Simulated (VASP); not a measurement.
# La2O3 (P-3m1) in VASP: single point with PBEsol

Aim: the single point of La2O3 with PBEsol.

Program: VASP 6.6.1. These are calculated values, not measurements. Logs are shortened: lines on timing, memory, paths and dates and some standing lists are left out, and cuts for length are marked.

**1. The cell of the first run**

Symmetry: P-3m1, No. 164, trigonal system. Conventional cell: a = 3.906 Å, b = 3.906 Å, c = 6.041 Å, α = 90.00°, β = 90.00°, γ = 120.00°. La (site symmetry 3m) has 7 O at 2.35 to 2.70 Å within 3.1 Å. O (site symmetry 3m) has 4 La at 2.35 to 2.42 Å and 6 O at 2.86 to 3.11 Å within 3.2 Å. Within 3.6 Å of O (site symmetry -3m) lie 6 La at 2.70 Å and 6 O at 3.11 Å.

**2. Single point, PBEsol**

File INCAR:

```
SYSTEM = La2O3
ALGO = Normal
EDIFF = 1E-6
ENCUT = 520
GGA = PS
ISIF = 2
ISMEAR = -1
ISYM = 0
LASPH = .TRUE.
LCHARG = .FALSE.
LREAL = Auto
LWAVE = .FALSE.
NBANDS = 141
NELM = 60
PREC = Accurate
SIGMA = 0.01
```

File KPOINTS:

```
Automatic mesh
0
Gamma
  4 2 2
  0.5 0.5 0.5
```

File POSCAR:

```
La2O3
1.0
    3.9062046750     -0.0000000300      0.0000000000
   -5.8593069400     10.1486174900      0.0000000000
    0.0000000000      0.0000000000     12.0820444400
La O
12 18
Direct
    0.6666666650      0.1111111100      0.3773100250
    0.3333333350      0.2222222233      0.1226899750
    0.6666666650      0.1111111100      0.8773100250
    0.3333333350      0.2222222233      0.6226899750
    0.6666666650      0.4444444433      0.3773100250
    0.3333333350      0.5555555567      0.1226899750
    0.6666666650      0.4444444433      0.8773100250
    0.3333333350      0.5555555567      0.6226899750
    0.6666666650      0.7777777767      0.3773100250
    0.3333333350      0.8888888900      0.1226899750
    0.6666666650      0.7777777767      0.8773100250
    0.3333333350      0.8888888900      0.6226899750
    0.6666666650      0.1111111100      0.1769983300
    0.3333333350      0.2222222233      0.3230016700
    0.0000000000      0.0000000000      0.0000000000
    0.6666666650      0.1111111100      0.6769983300
    0.3333333350      0.2222222233      0.8230016700
    0.0000000000      0.0000000000      0.5000000000
    0.6666666650      0.4444444433      0.1769983300
    0.3333333350      0.5555555567      0.3230016700
    0.0000000000      0.3333333333      0.0000000000
    0.6666666650      0.4444444433      0.6769983300
    0.3333333350      0.5555555567      0.8230016700
    0.0000000000      0.3333333333      0.5000000000
    0.6666666650      0.7777777767      0.1769983300
    0.3333333350      0.8888888900      0.3230016700
    0.0000000000      0.6666666667      0.0000000000
    0.6666666650      0.7777777767      0.6769983300
    0.3333333350      0.8888888900      0.8230016700
    0.0000000000      0.6666666667      0.5000000000
```

Potentials or basis: VASP PAW PBE potentials, release 64 (La, O).

On the command line:

```bash
cat potpaw_PBE.64/La/POTCAR potpaw_PBE.64/O/POTCAR > POTCAR
mpirun -np 1 vasp_std > vasp.out
```

OUTCAR:

```text
SYSTEM = La2O3
   EDIFF = 1E-6
   ENCUT = 520
   GGA = PS
   ISIF = 2
   ISMEAR = -1
   ISYM = 0
   LASPH = .TRUE.
   LREAL = Auto
   NELM = 60
   PREC = Accurate

 ion  position               nearest neighbor table
   1  0.667  0.111  0.377-  26 2.35  14 2.35  14 2.35  13 2.42  18 2.70  18 2.70  24 2.70
   2  0.333  0.222  0.123-  19 2.35  13 2.35  13 2.35  14 2.42  21 2.70  21 2.70  15 2.70
   3  0.667  0.111  0.877-  29 2.35  17 2.35  17 2.35  16 2.42  15 2.70  15 2.70  21 2.70
   4  0.333  0.222  0.623-  22 2.35  16 2.35  16 2.35  17 2.42  24 2.70  24 2.70  18 2.70
   5  0.667  0.444  0.377-  14 2.35  20 2.35  20 2.35  19 2.42  24 2.70  24 2.70  30 2.70
   6  0.333  0.556  0.123-  25 2.35  19 2.35  19 2.35  20 2.42  27 2.70  27 2.70  21 2.70
   7  0.667  0.444  0.877-  17 2.35  23 2.35  23 2.35  22 2.42  21 2.70  21 2.70  27 2.70
   8  0.333  0.556  0.623-  28 2.35  22 2.35  22 2.35  23 2.42  30 2.70  30 2.70  24 2.70
   9  0.667  0.778  0.377-  20 2.35  26 2.35  26 2.35  25 2.42  30 2.70  30 2.70  18 2.70
  10  0.333  0.889  0.123-  13 2.35  25 2.35  25 2.35  26 2.42  15 2.70  15 2.70  27 2.70
  11  0.667  0.778  0.877-  23 2.35  29 2.35  29 2.35  28 2.42  27 2.70  27 2.70  15 2.70
  12  0.333  0.889  0.623-  16 2.35  28 2.35  28 2.35  29 2.42  18 2.70  18 2.70  30 2.70
  13  0.667  0.111  0.177-  10 2.35   2 2.35   2 2.35   1 2.42
  14  0.333  0.222  0.323-   5 2.35   1 2.35   1 2.35   2 2.42
  15  0.000  0.000  0.000-   3 2.70  10 2.70  10 2.70   3 2.70  11 2.70   2 2.70
  16  0.667  0.111  0.677-  12 2.35   4 2.35   4 2.35   3 2.42
  17  0.333  0.222  0.823-   7 2.35   3 2.35   3 2.35   4 2.42
  18  0.000  0.000  0.500-   1 2.70  12 2.70  12 2.70   1 2.70   4 2.70   9 2.70
  19  0.667  0.444  0.177-   2 2.35   6 2.35   6 2.35   5 2.42
  20  0.333  0.556  0.323-   9 2.35   5 2.35   5 2.35   6 2.42
  21  0.000  0.333  0.000-   7 2.70   2 2.70   2 2.70   7 2.70   3 2.70   6 2.70
  22  0.667  0.444  0.677-   4 2.35   8 2.35   8 2.35   7 2.42
  23  0.333  0.556  0.823-  11 2.35   7 2.35   7 2.35   8 2.42
  24  0.000  0.333  0.500-   5 2.70   4 2.70   4 2.70   5 2.70   1 2.70   8 2.70
  25  0.667  0.778  0.177-   6 2.35  10 2.35  10 2.35   9 2.42
  26  0.333  0.889  0.323-   1 2.35   9 2.35   9 2.35  10 2.42
  27  0.000  0.667  0.000-  11 2.70   6 2.70  11 2.70   6 2.70  10 2.70   7 2.70
  28  0.667  0.778  0.677-   8 2.35  12 2.35  12 2.35  11 2.42
  29  0.333  0.889  0.823-   3 2.35  11 2.35  11 2.35  12 2.42
  30  0.000  0.667  0.500-   9 2.70   8 2.70   9 2.70   8 2.70  12 2.70   5 2.70

IMPORTANT INFORMATION: All symmetrisations will be switched off!
NOSYMM: (Re-)initialisation of all symmetry stuff for point group C_1.

----------------------------------------------------------------------------------------

                                     Primitive cell

  volume of cell :     478.9634

  direct lattice vectors                    reciprocal lattice vectors
     3.906204675 -0.000000030  0.000000000     0.256002972  0.147803382  0.000000000
    -5.859306940 10.148617490  0.000000000     0.000000001  0.098535589  0.000000000
     0.000000000  0.000000000 12.082044440     0.000000000  0.000000000  0.082767449

  length of vectors
     3.906204675 11.718614030 12.082044440     0.295606768  0.098535589  0.082767449

  position of ions in fractional coordinates (direct lattice)
     0.666666665  0.111111110  0.377310025
     0.333333335  0.222222223  0.122689975
     0.666666665  0.111111110  0.877310025
     0.333333335  0.222222223  0.622689975
     0.666666665  0.444444443  0.377310025
     0.333333335  0.555555557  0.122689975
[... 22 lines left out ...]
     0.333333335  0.888888890  0.823001670
     0.000000000  0.666666667  0.500000000

  ion indices of the primitive-cell ions
   primitive index   ion index
                 1           1
                 2           2
                 3           3
                 4           4
                 5           5
                 6           6
[... 22 lines left out ...]
                29          29
                30          30

----------------------------------------------------------------------------------------

 KPOINTS: Automatic mesh

Automatic generation of k-mesh.
 Grid dimensions read from file:
 generate k-points for:    4    2    2

 Generating k-lattice:

  Cartesian coordinates                     Fractional coordinates (reciprocal lattice)
     0.064000743  0.036950846  0.000000000     0.250000000  0.000000000  0.000000000
[... 20 lines left out ...]
|                                                                             |
|        The reciprocal lattice is base centered orthorhombic,                |
|        whereas your k-lattice is simple monoclinic.                         |
|                                                                             |
|     Results are often still useful ...                                      |
|                                                                             |
 -----------------------------------------------------------------------------

 WARNING: IBZKPT: internal override: KBLOWUP is changed to .FALSE.
      ... skipping the blow-up phase ...

 Subroutine IBZKPT returns following result:
 ===========================================

 Found      8 irreducible k-points:

 Following reciprocal coordinates:
            Coordinates               Weight
  0.125000  0.250000  0.250000      2.000000
  0.375000  0.250000  0.250000      2.000000
 -0.375000  0.250000  0.250000      2.000000
 -0.125000  0.250000  0.250000      2.000000
  0.125000 -0.250000  0.250000      2.000000
  0.375000 -0.250000  0.250000      2.000000
 -0.375000 -0.250000  0.250000      2.000000
 -0.125000 -0.250000  0.250000      2.000000
   k-points           NKPTS =      8   k-points in BZ     NKDIM =      8   number of bands    NBANDS=    141
   number of dos      NEDOS =    301   number of ions     NIONS =     30
   total plane-waves  NPLWV = 243000
   dimension x,y,z NGX =    30 NGY =   90 NGZ =   90
   dimension x,y,z NGXF=    60 NGYF=  180 NGZF=  180
   ions per type =              12  18
   NGX,Y,Z   is equivalent  to a cutoff of  12.77, 12.77, 12.38 a.u.
   NGXF,Y,Z  is equivalent  to a cutoff of  25.54, 25.54, 24.77 a.u.
 SYSTEM =  La2O3
   PREC   = accura    normal or accurate (medium, high low for compatibility)
   ISTART =      0    job   : 0-new  1-cont  2-samecut
   ICHARG =      2    charge: 1-file 2-atom 10-const
   ISPIN  =      1    spin polarized calculation?
   LNONCOLLINEAR =      F non collinear calculations
   LSORBIT =      F    spin-orbit coupling
   LASPH  =      T    aspherical Exc in radial PAW
   ENCUT  =  520.0 eV  38.22 Ry    6.18 a.u.   7.26 21.79 22.46*2*pi/ulx,y,z
   NELM   =     60;   NELMIN=  2; NELMDL= -5     # of ELM steps
   EDIFF  = 0.1E-05   stopping-criterion for ELM
   LREAL  =      T    real-space projection
   EDIFFG = 0.1E-04   stopping-criterion for IOM
   NSW    =      0    number of steps for IOM
   IBRION =     -1    ionic relax: 0-MD 1-quasi-New 2-CG
   NFREE  =      0    steps in history (QN), initial steepest desc. (CG)
   ISIF   =      2    stress and relaxation
   ISYM   =      0    0-nonsym 1-usesym 2-fastsym
   POTIM  = 0.5000    time-step for ionic-motion
   TEBEG  =    0.0;   TEEND  =   0.0 temperature during run
   PSTRESS=    0.0 pullay stress
   NELECT =     240.0000    total number of electrons
   NUPDOWN=      -1.0000    fix difference up-down
   EMIN   =  10.00;   EMAX   =-10.00  energy-range for DOS
   EFERMI =   0.00;   METHOD = LEGACY
   ISMEAR =    -1;   SIGMA  =   0.01  broadening in eV -4-tet -1-fermi 0-gaus
   EFERMI_NEDOS =   21; number of points for ismear=-14 and -15
   IALGO  =     38    algorithm
   IMIX   =      4    mixing-type and parameters
     AMIX     =   0.40;   BMIX     =  1.00
     AMIX_MAG =   1.60;   BMIX_MAG =  1.00
  volume/ion in A,a.u.               =      15.97       107.74
  Fermi-wavevector in a.u.,A,eV,Ry     =   1.300303  2.457216 23.004556  1.690787
  Thomas-Fermi vector in A             =   2.431510
   LORBIT       =      0    0 simple, 1 ext, 2 COOP (PROOUT), +10 PAW based schemes
   GGA     = PS    functional components
   LHFCALC =     F    Hartree Fock is set to
   AEXX    =    0.0000 exact exchange contribution
   IVDW    =     0    specifies the selected vdW correction
   LEPSILON=     F    determine dielectric tensor
   LRPA    =     F    only Hartree local field effects (RPA)
 non-spin polarized calculation
  energy-cutoff  :      520.00
  volume of cell :      478.96
 maximum number of plane-waves:     12903
 NGX is ok and might be reduce to    30
   NGX = 15   NGY = 43   NGZ = 45

 number of electron     239.9999828 magnetization

 Free energy of the ion-electron system (eV)
  ---------------------------------------------------
  ext. energy  EPLUGINS =         0.00000000
  ---------------------------------------------------
  free energy    TOTEN  =      -262.26607531 eV

  energy without entropy =     -262.26607531  energy(sigma->0) =     -262.26607531

 E-fermi :   6.2394     XC(G=0): -10.8441

 val. band max:        5.9902417165   @ k =   0.3750   0.2500   0.2500
 cond. band min:       9.9437816713   @ k =   0.3750  -0.2500   0.2500
 fundamental gap:      3.9535399548
 Fermi energy:         6.2394420636

 k-point     1 :       0.1250    0.2500    0.2500
  band No.  band energies     occupation
      1     -23.5597      2.00000
      2     -23.5373      2.00000
      3     -23.4963      2.00000
      4     -23.4777      2.00000
      5     -23.3997      2.00000
      6     -23.3872      2.00000
[... 1069 lines left out ...]
    131      10.8676      0.00000
    132      10.8796      0.00000
 [bands above 132 left out]

------------------------ aborting loop because EDIFF is reached ----------------------------------------

  FORCE on cell =-STRESS in cart. coord.  units (eV):
  Direction    XX          YY          ZZ          XY          YZ          ZX
  --------------------------------------------------------------------------------------
  -------------------------------------------------------------------------------------
  Total       -0.5466102     -0.5709499     -0.6075649      0.0000464      0.0240772     -0.0005454
  in kB       -1.8284622     -1.9098808     -2.0323614      0.0001551      0.0805405     -0.0018244
  external PRESSURE =      -1.9235681 kB  Pullay stress =       0.0000000 kB

 VOLUME and BASIS-vectors are now :
 -----------------------------------------------------------------------------
  energy-cutoff  :      520.00
  volume of cell :      478.96
      direct lattice vectors                 reciprocal lattice vectors
     3.906204675 -0.000000030  0.000000000     0.256002972  0.147803382  0.000000000
    -5.859306940 10.148617490  0.000000000     0.000000001  0.098535589  0.000000000
     0.000000000  0.000000000 12.082044440     0.000000000  0.000000000  0.082767449

 POSITION                                       TOTAL-FORCE (eV/Angst)
 -----------------------------------------------------------------------------------
      1.95310      1.12762      4.55868        -0.000113      0.001864     -0.010446
      0.00000      2.25525      1.48235         0.000081     -0.001860      0.010347
      1.95310      1.12762     10.59970        -0.000093      0.001853     -0.010354
      0.00000      2.25525      7.52337         0.000045     -0.001909      0.010356
      0.00000      4.51050      4.55868        -0.000073      0.001870     -0.010414
     -1.95310      5.63812      1.48235         0.000101     -0.001929      0.010304
[... 22 lines left out ...]
     -3.90620      9.02099      9.94354         0.000067     -0.001802      0.005605
     -3.90620      6.76574      6.04102         0.000007      0.000008      0.000005
 -----------------------------------------------------------------------------------
    total drift:                                0.000017      0.000046     -0.000063

  FREE ENERGIE OF THE ION-ELECTRON SYSTEM (eV)
  ---------------------------------------------------
  free  energy   TOTEN  =      -262.2660753096 eV

  energy  without entropy=     -262.2660753096  energy(sigma->0) =     -262.26607531
```

Wall time 42 min (1 thread of Intel Xeon Platinum 8259CL at 2.50GHz (Skylake/Cascade Lake), shared host); peak memory 0.74 GiB.

Results:

```
Free energy            : -262.2661 eV
Pressure               : -0.2 GPa
Largest force          : 0.011 eV/Å
Band gap on the k mesh : 3.95 eV
```

Forces in eV/Å, atoms in the order of the input:
```
La   0.000  0.002 -0.010
La   0.000 -0.002  0.010
La   0.000  0.002 -0.010
La   0.000 -0.002  0.010
La   0.000  0.002 -0.010
La   0.000 -0.002  0.010
La   0.000  0.002 -0.010
La   0.000 -0.002  0.010
La   0.000  0.002 -0.010
La   0.000 -0.002  0.010
La   0.000  0.002 -0.010
La   0.000 -0.002  0.010
O    0.000  0.002 -0.006
O    0.000 -0.002  0.006
O    0.000  0.000  0.000
O    0.000  0.002 -0.006
O    0.000 -0.002  0.006
O    0.000  0.000  0.000
O    0.000  0.002 -0.006
O    0.000 -0.002  0.006
O    0.000  0.000  0.000
O    0.000  0.002 -0.006
O    0.000 -0.002  0.006
O    0.000  0.000  0.000
O    0.000  0.002 -0.006
O    0.000 -0.002  0.006
O    0.000  0.000  0.000
O    0.000  0.002 -0.006
O    0.000 -0.002  0.006
O    0.000  0.000  0.000
```

Caveat: the PAW data sets were made with another functional, which shifts forces and pressure a little; spin-orbit coupling is left out, which moves the levels of the heavy elements; a shifted mesh leaves out Γ, where band edges can lie. A k mesh can miss the band edges.
